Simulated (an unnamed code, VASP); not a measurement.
# CaF2: VASP beside the unnamed code, part 3 of 3

Aim: how closely do two programs agree when they are given the same cell, functional and k mesh?

VASP 6.6.1 and the unnamed code.

So far. Step 4 (Differences): The forces differ by 9.4 meV/Å r.m.s., which is 3.3 % of the r.m.s. force of 0.29 eV/Å (both taken over all components).

## Step 5: VASP: single point, r2SCAN with rVV10

Level of this step: r2SCAN with rVV10; plane waves and PAW (Ca_pv, F, I) (VASP).

A single point gives forces, pressure and levels at one fixed geometry, so differences don't come from the geometry; what else differs is listed under the comparison.

INCAR reads:

```
SYSTEM = Ca4IF8
PREC = Normal
ENCUT = 400
EDIFF = 1E-05
NELM = 120
ISMEAR = 0
SIGMA = 0.05
LREAL = Auto
ALGO = Normal
METAGGA = R2SCAN
LUSE_VDW = .TRUE.
IVDW_NL = 2
BPARAM = 11.95
CPARAM = 0.0093
LASPH = .TRUE.
LORBIT = 11
LWAVE = .FALSE.
LCHARG = .FALSE.
NCORE = 4
IDIPOL = 3
LDIPOL = .TRUE.
DIPOL = 0.5 0.5 0.423
ISYM = 0
```

POSCAR reads:

```
Ca4IF8
1.0
    7.7251415845      0.0000000000      0.0000000000
    0.0000000000      5.4625000000      0.0000000000
    0.0000000000      0.0000000000     25.6649561883
Ca F I
8 16 2
Direct
    0.2500000000      0.5000000000      0.2902790900
    0.7500000000      0.5000000000      0.2902790900
    0.5000000000      0.0000000000      0.3655289900
    0.0000000000      0.0000000000      0.3655289900
    0.7503650675      0.5014076944      0.4424857380
    0.2504982758      0.4942563428      0.4434021387
    0.0030276239      0.9922717215      0.5105035193
    0.4957677037      0.9910473468      0.5111516725
    0.5000000000      0.7500000000      0.2902790900
    0.0000000000      0.7500000000      0.2902790900
    0.5000000000      0.2500000000      0.2902790900
    0.0000000000      0.2500000000      0.2902790900
    0.7500000000      0.2500000000      0.3655289900
    0.2500000000      0.2500000000      0.3655289900
    0.7500000000      0.7500000000      0.3655289900
    0.2500000000      0.7500000000      0.3655289900
    0.0017267587      0.7452386775      0.4393426530
    0.4988791876      0.7452510464      0.4397629688
    0.9971675546      0.2480071738      0.4408876890
    0.5038473454      0.2471506352      0.4412733794
    0.2494422925      0.2310644289      0.5150038855
    0.7533786406      0.2451728235      0.5184950723
    0.2494080624      0.7547007554      0.5154239232
    0.7510679554      0.7639104069      0.5138073204
    0.5897592749      0.0681861427      0.7147557117
    0.6869423976      0.2049066518      0.6178038073
```

KPOINTS reads:

```
Automatic mesh
0
Gamma
2 3 1
0 0 0
```

The projector-augmented-wave data sets are Ca_pv, F and I (PBE family, release 64).

The run is started by

```
> mpirun -np 4 vasp_std
```

Numbers of over 12 decimals in the logs are rounded to 6 here.

Log:

```text
[banner, memory and clock lines left out]
running    4 mpi-ranks, on    1 nodes
[...]
|                                                                             |
|               ----> ADVICE to this user running VASP <----                  |
|                                                                             |
|     You have switched on vdW-DFT.                                           |
|     This routine was written and supplied by Jiri Klimes. We recommend      |
|     that you carefully read and cite the following publications:            |
|       J. Klimes, D.R. Bowler, A. Michelides                                 |
|          J. Phys.: Cond Matt. 22 022201 (2010)                              |
|       J. Klimes, D.R. Bowler, A. Michelides                                 |
|          Phys. Rev. B. 83, 195131 (2011)                                    |
|     and references therein.                                                 |
|                                                                             |

[...]
DAV:  17    -0.245854316830E+03   -0.96720E-03   -0.21614E-03  1392   0.298E-01    0.514E-02
Total rVV10 correction in eV:      6.9161911   202.9260870
DAV:  18    -0.245855278668E+03   -0.96184E-03   -0.49538E-04  1336   0.128E-01    0.361E-02
Total rVV10 correction in eV:      6.9162618   202.9247085
DAV:  19    -0.245856164384E+03   -0.88572E-03   -0.45500E-04  1200   0.117E-01    0.194E-02
Total rVV10 correction in eV:      6.9162287   202.9239569
DAV:  20    -0.245856971739E+03   -0.80736E-03   -0.24364E-04  1272   0.915E-02    0.164E-02
Total rVV10 correction in eV:      6.9161437   202.9234676
DAV:  21    -0.245857314442E+03   -0.34270E-03   -0.92702E-05  1216   0.470E-02    0.182E-02
Total rVV10 correction in eV:      6.9162495   202.9230338
DAV:  22    -0.245857528121E+03   -0.21368E-03   -0.28533E-05   776   0.319E-02    0.137E-02
Total rVV10 correction in eV:      6.9162668   202.9227022
DAV:  23    -0.245857727569E+03   -0.19945E-03   -0.40147E-05   848   0.346E-02    0.756E-03
Total rVV10 correction in eV:      6.9162553   202.9226203
DAV:  24    -0.245857735590E+03   -0.80213E-05   -0.18615E-05   776   0.255E-02
Total rVV10 correction in eV:      6.9161900   202.9225640
Total rVV10 correction in eV:      6.9162568   202.9225616
   1 F= -.24585774E+03 E0= -.24585774E+03  d E =-.146386E-16
```

Hardware: 4 MPI ranks of Intel Xeon Platinum 8488C (Sapphire Rapids), shared host.

Parts of OUTCAR (step 5):

```text
  Total      -30.5859935    -21.0075875    -21.2986619      0.0635764      0.3669539      0.0305359
  in kB      -45.2475167    -31.0776620    -31.5082641      0.0940521      0.5428547      0.0451733
  external PRESSURE =     -35.9444809 kB  Pullay stress =       0.0000000 kB

 POSITION                                       TOTAL-FORCE (eV/Angst)
 -----------------------------------------------------------------------------------
      1.93129      2.73125      7.45000        -0.001542      0.028378      1.425325
      5.79386      2.73125      7.45000         0.002456      0.003208      1.400620
      3.86257      0.00000      9.38129        -0.010408     -0.036040     -0.600185
      0.00000      0.00000      9.38129         0.017895     -0.031881     -0.640365
      5.79668      2.73894     11.35638        -0.004280     -0.004540      0.024617
      1.93513      2.69988     11.37990        -0.005194     -0.004704      0.004949
      0.02339      5.42028     13.10205        -0.010492      0.000876     -0.017270
      3.82988      5.41360     13.11869         0.013549     -0.003286     -0.019824
      3.86257      4.09688      7.45000         0.005199     -0.587614     -0.351880
      0.00000      4.09688      7.45000        -0.013194     -0.588834     -0.344360
      3.86257      1.36563      7.45000        -0.003914      0.591711     -0.347085
      0.00000      1.36563      7.45000        -0.003217      0.593019     -0.352228
      5.79386      1.36563      9.38129        -0.002586      0.151597     -0.047967
      1.93129      1.36563      9.38129         0.013848      0.127405      0.050090
[...]
-----------------------------------------------------------------------------------
    total drift:                               -0.010306     -0.004234     -0.012238

  FREE ENERGIE OF THE ION-ELECTRON SYSTEM (eV)
  ---------------------------------------------------
  free  energy   TOTEN  =      -245.8577355903 eV

  energy  without entropy=     -245.8577355903  energy(sigma->0) =     -245.85773559

[... 1 part as in an earlier step ...]

[... 2 further parts left out ...]
[key lines of the parts left out:]
E-fermi :  -2.8121
```

## Step 6: unnamed code: single point, r2SCAN with rVV10

The same cell, functional, mesh and smearing now go to the unnamed code, which takes its cutoff from its data sets.

input.yaml reads:

```yaml
crystal:
  lattice:
    - [7.7251415845, 0.0, 0.0]
    - [0.0, 5.4625, 0.0]
    - [0.0, 0.0, 25.6649561883]
  atoms:
    - { symbol: Ca, position: [0.25, 0.5, 0.29027909] }
    - { symbol: Ca, position: [0.75, 0.5, 0.29027909] }
    - { symbol: Ca, position: [0.5, 0.0, 0.36552899] }
    - { symbol: Ca, position: [0.0, 0.0, 0.36552899] }
    - { symbol: Ca, position: [0.7503650675, 0.5014076944, 0.442485738] }
    - { symbol: Ca, position: [0.2504982758, 0.4942563428, 0.4434021387] }
    - { symbol: Ca, position: [0.0030276239, 0.9922717215, 0.5105035193] }
    - { symbol: Ca, position: [0.4957677037, 0.9910473468, 0.5111516725] }
    - { symbol: F, position: [0.5, 0.75, 0.29027909] }
    - { symbol: F, position: [0.0, 0.75, 0.29027909] }
    - { symbol: F, position: [0.5, 0.25, 0.29027909] }
    - { symbol: F, position: [0.0, 0.25, 0.29027909] }
    - { symbol: F, position: [0.75, 0.25, 0.36552899] }
    - { symbol: F, position: [0.25, 0.25, 0.36552899] }
    - { symbol: F, position: [0.75, 0.75, 0.36552899] }
    - { symbol: F, position: [0.25, 0.75, 0.36552899] }
    - { symbol: F, position: [0.0017267587, 0.7452386775, 0.439342653] }
    - { symbol: F, position: [0.4988791876, 0.7452510464, 0.4397629688] }
    - { symbol: F, position: [0.9971675546, 0.2480071738, 0.440887689] }
    - { symbol: F, position: [0.5038473454, 0.2471506352, 0.4412733794] }
    - { symbol: F, position: [0.2494422925, 0.2310644289, 0.5150038855] }
    - { symbol: F, position: [0.7533786406, 0.2451728235, 0.5184950723] }
    - { symbol: F, position: [0.2494080624, 0.7547007554, 0.5154239232] }
    - { symbol: F, position: [0.7510679554, 0.7639104069, 0.5138073204] }
    - { symbol: I, position: [0.5897592749, 0.0681861427, 0.7147557117] }
    - { symbol: I, position: [0.6869423976, 0.2049066518, 0.6178038073] }
hamiltonian:
  xc: r2scan
  pseudopotentials: { kind: paw }
  dispersion: rvv10
kpoints:
  mp_grid: { grid: [2, 3, 1] }
scf:
  occupations: { method: gaussian, width: 0.05 }
  n_extra_bands: 10
efield:
  axis: 3
  dipole_correction: true
  ramp_width: 0.04
output:
  forces: true
  eigenvalues: true
  write_density: true
  write_potential: true
  elf: true
  volumetric_format: npy
```

The run is started by

```
> dft run input.yaml --threads 8 --pin off --max-ram 18432MiB --backend cpu --events-out ev --progress --plain --runs-dir out
```

Log:

```text
[...]
Crystal: 26 atoms, lattice volume = 1083.025 Å³
Basis set: ecut = 500 eV, 27435 PW (Γ), exchange–correlation on 256×180×864 points (64 copies of the dense FFT grid, shifted against one another)
Bands: 123, of which v1, the nominal top of the filled ones, is band 113 counted from 1 (112 counted from 0)
Symmetry: 1 space group operations
[...]
k-point 1: bands = [... 109 lower, -3.6108, -3.5393, -1.9857, -1.9086, 0.6405, 2.9785, 3.9669, 4.3750, ... 6 higher]
  k-point 2: bands = [... 109 lower, -3.3637, -3.3581, -1.9953, -1.8337, 0.6323, 3.0778, 3.0793, 4.0860, ... 6 higher]
  k-point 3: bands = [... 109 lower, -3.6154, -3.5413, -1.9870, -1.9085, 0.6423, 3.5220, 3.5241, 4.2718, ... 6 higher]
[key lines of the parts left out:]
SCF converged after 9 iterations
Free energy (F): -42620.575445 eV
Fermi energy:    -0.603348 eV
Dipole field:    D = -0.063972 V/Å  (p = -0.382882 e·Å, saw-weighted, corrected)
Work function:   Φ+ = 5.2030 eV   Φ− = 3.5611 eV
```

Run time: 1.7 min. Hardware: 8 threads of Arm Neoverse N1, shared host; peak memory 4.9 GiB; 13 min of CPU time.

## Step 7: Differences

What differs besides the data sets and the points named for the pairs above, as far as they apply: VASP keeps PBE cores, the unnamed code makes them for the functional; the data sets hold 226 valence electrons in the unnamed code (default PAW (the set named soft_2) files) and 190 in VASP; the cutoff is 500 eV in the unnamed code and 400 eV in VASP (PREC = Normal, projectors in real space). Total energies have different zeros and are not compared.

Both answers:

| quantity | unnamed code | VASP | difference |
| --- | --- | --- | --- |
| gap on the k mesh (eV) | 2.460 | 2.446 | +0.014 |

Forces on 10 of the 26 atoms, picked by the larger force of the two programs (eV/Å; atoms numbered as in POSCAR):

| atom | unnamed code x, y, z | VASP x, y, z |
| --- | --- | --- |
| Ca1 | -0.002, 0.026, 1.465 | -0.002, 0.028, 1.425 |
| Ca2 | 0.002, 0.001, 1.440 | 0.002, 0.003, 1.401 |
| Ca3 | -0.012, -0.037, -0.603 | -0.010, -0.036, -0.600 |
| Ca4 | 0.018, -0.033, -0.640 | 0.018, -0.032, -0.640 |
| F9 | 0.010, -0.608, -0.300 | 0.005, -0.588, -0.352 |
| F10 | -0.009, -0.609, -0.302 | -0.013, -0.589, -0.344 |
| F11 | 0.000, 0.607, -0.293 | -0.004, 0.592, -0.347 |
| F12 | 0.000, 0.609, -0.295 | -0.003, 0.593, -0.352 |
| F13 | -0.003, 0.160, -0.038 | -0.003, 0.152, -0.048 |
| F16 | 0.014, -0.154, -0.050 | 0.016, -0.147, -0.052 |

The forces differ by 24 meV/Å r.m.s., which is 8.3 % of the r.m.s. force of 0.29 eV/Å (both taken over all components).

## Step 8: Further runs

The difference is large enough to ask for its cause, so further runs change the set-up of one program at a time, as the table lists.

| run | r.m.s. force difference (% of the r.m.s. force) |
| --- | --- |
| as above | 8.3 |
| cores kept as stored, as VASP does | 8.4 |
| norm-conserving potentials (cutoff 1143 eV) | 11 |

Wall times of the further runs, in the table's order: the unnamed code 94 s and the unnamed code 6.2 min, on 8 threads of Arm Neoverse N1, shared host.

## Step 9: Summary of results

```yaml
r_m_s_force_difference_single_point_rpbe: 3.3 % of the r.m.s. force
r_m_s_force_difference_single_point_r2scan_with_rvv10: 8.3 % of the r.m.s. force
```

**Reading.** The r.m.s. force difference is 8.3 % of the r.m.s. force (single point, r2SCAN with rVV10), beyond the 3 % picked in this series as the mark of a large difference. For single point, r2SCAN with rVV10: no further run halves the r.m.s. force difference; only the unnamed code's side was varied. 1 further run on this material is not shown. Differences of this kind measure data sets and numerical settings, not the functional's error against experiment.

[Lines on the potential files, build, host, timing and source positions are cut from VASP's logs without a mark.]

[Logs are printed without paths, hosts, clocks, repeated set-up lines and the standing remarks that a program may print on its own settings, such as how far it seeks lower states.]

[Hosts, paths, dates, database ids (printed as entryN), source tags and the programs' standing remarks are cut or masked in the printed files.]
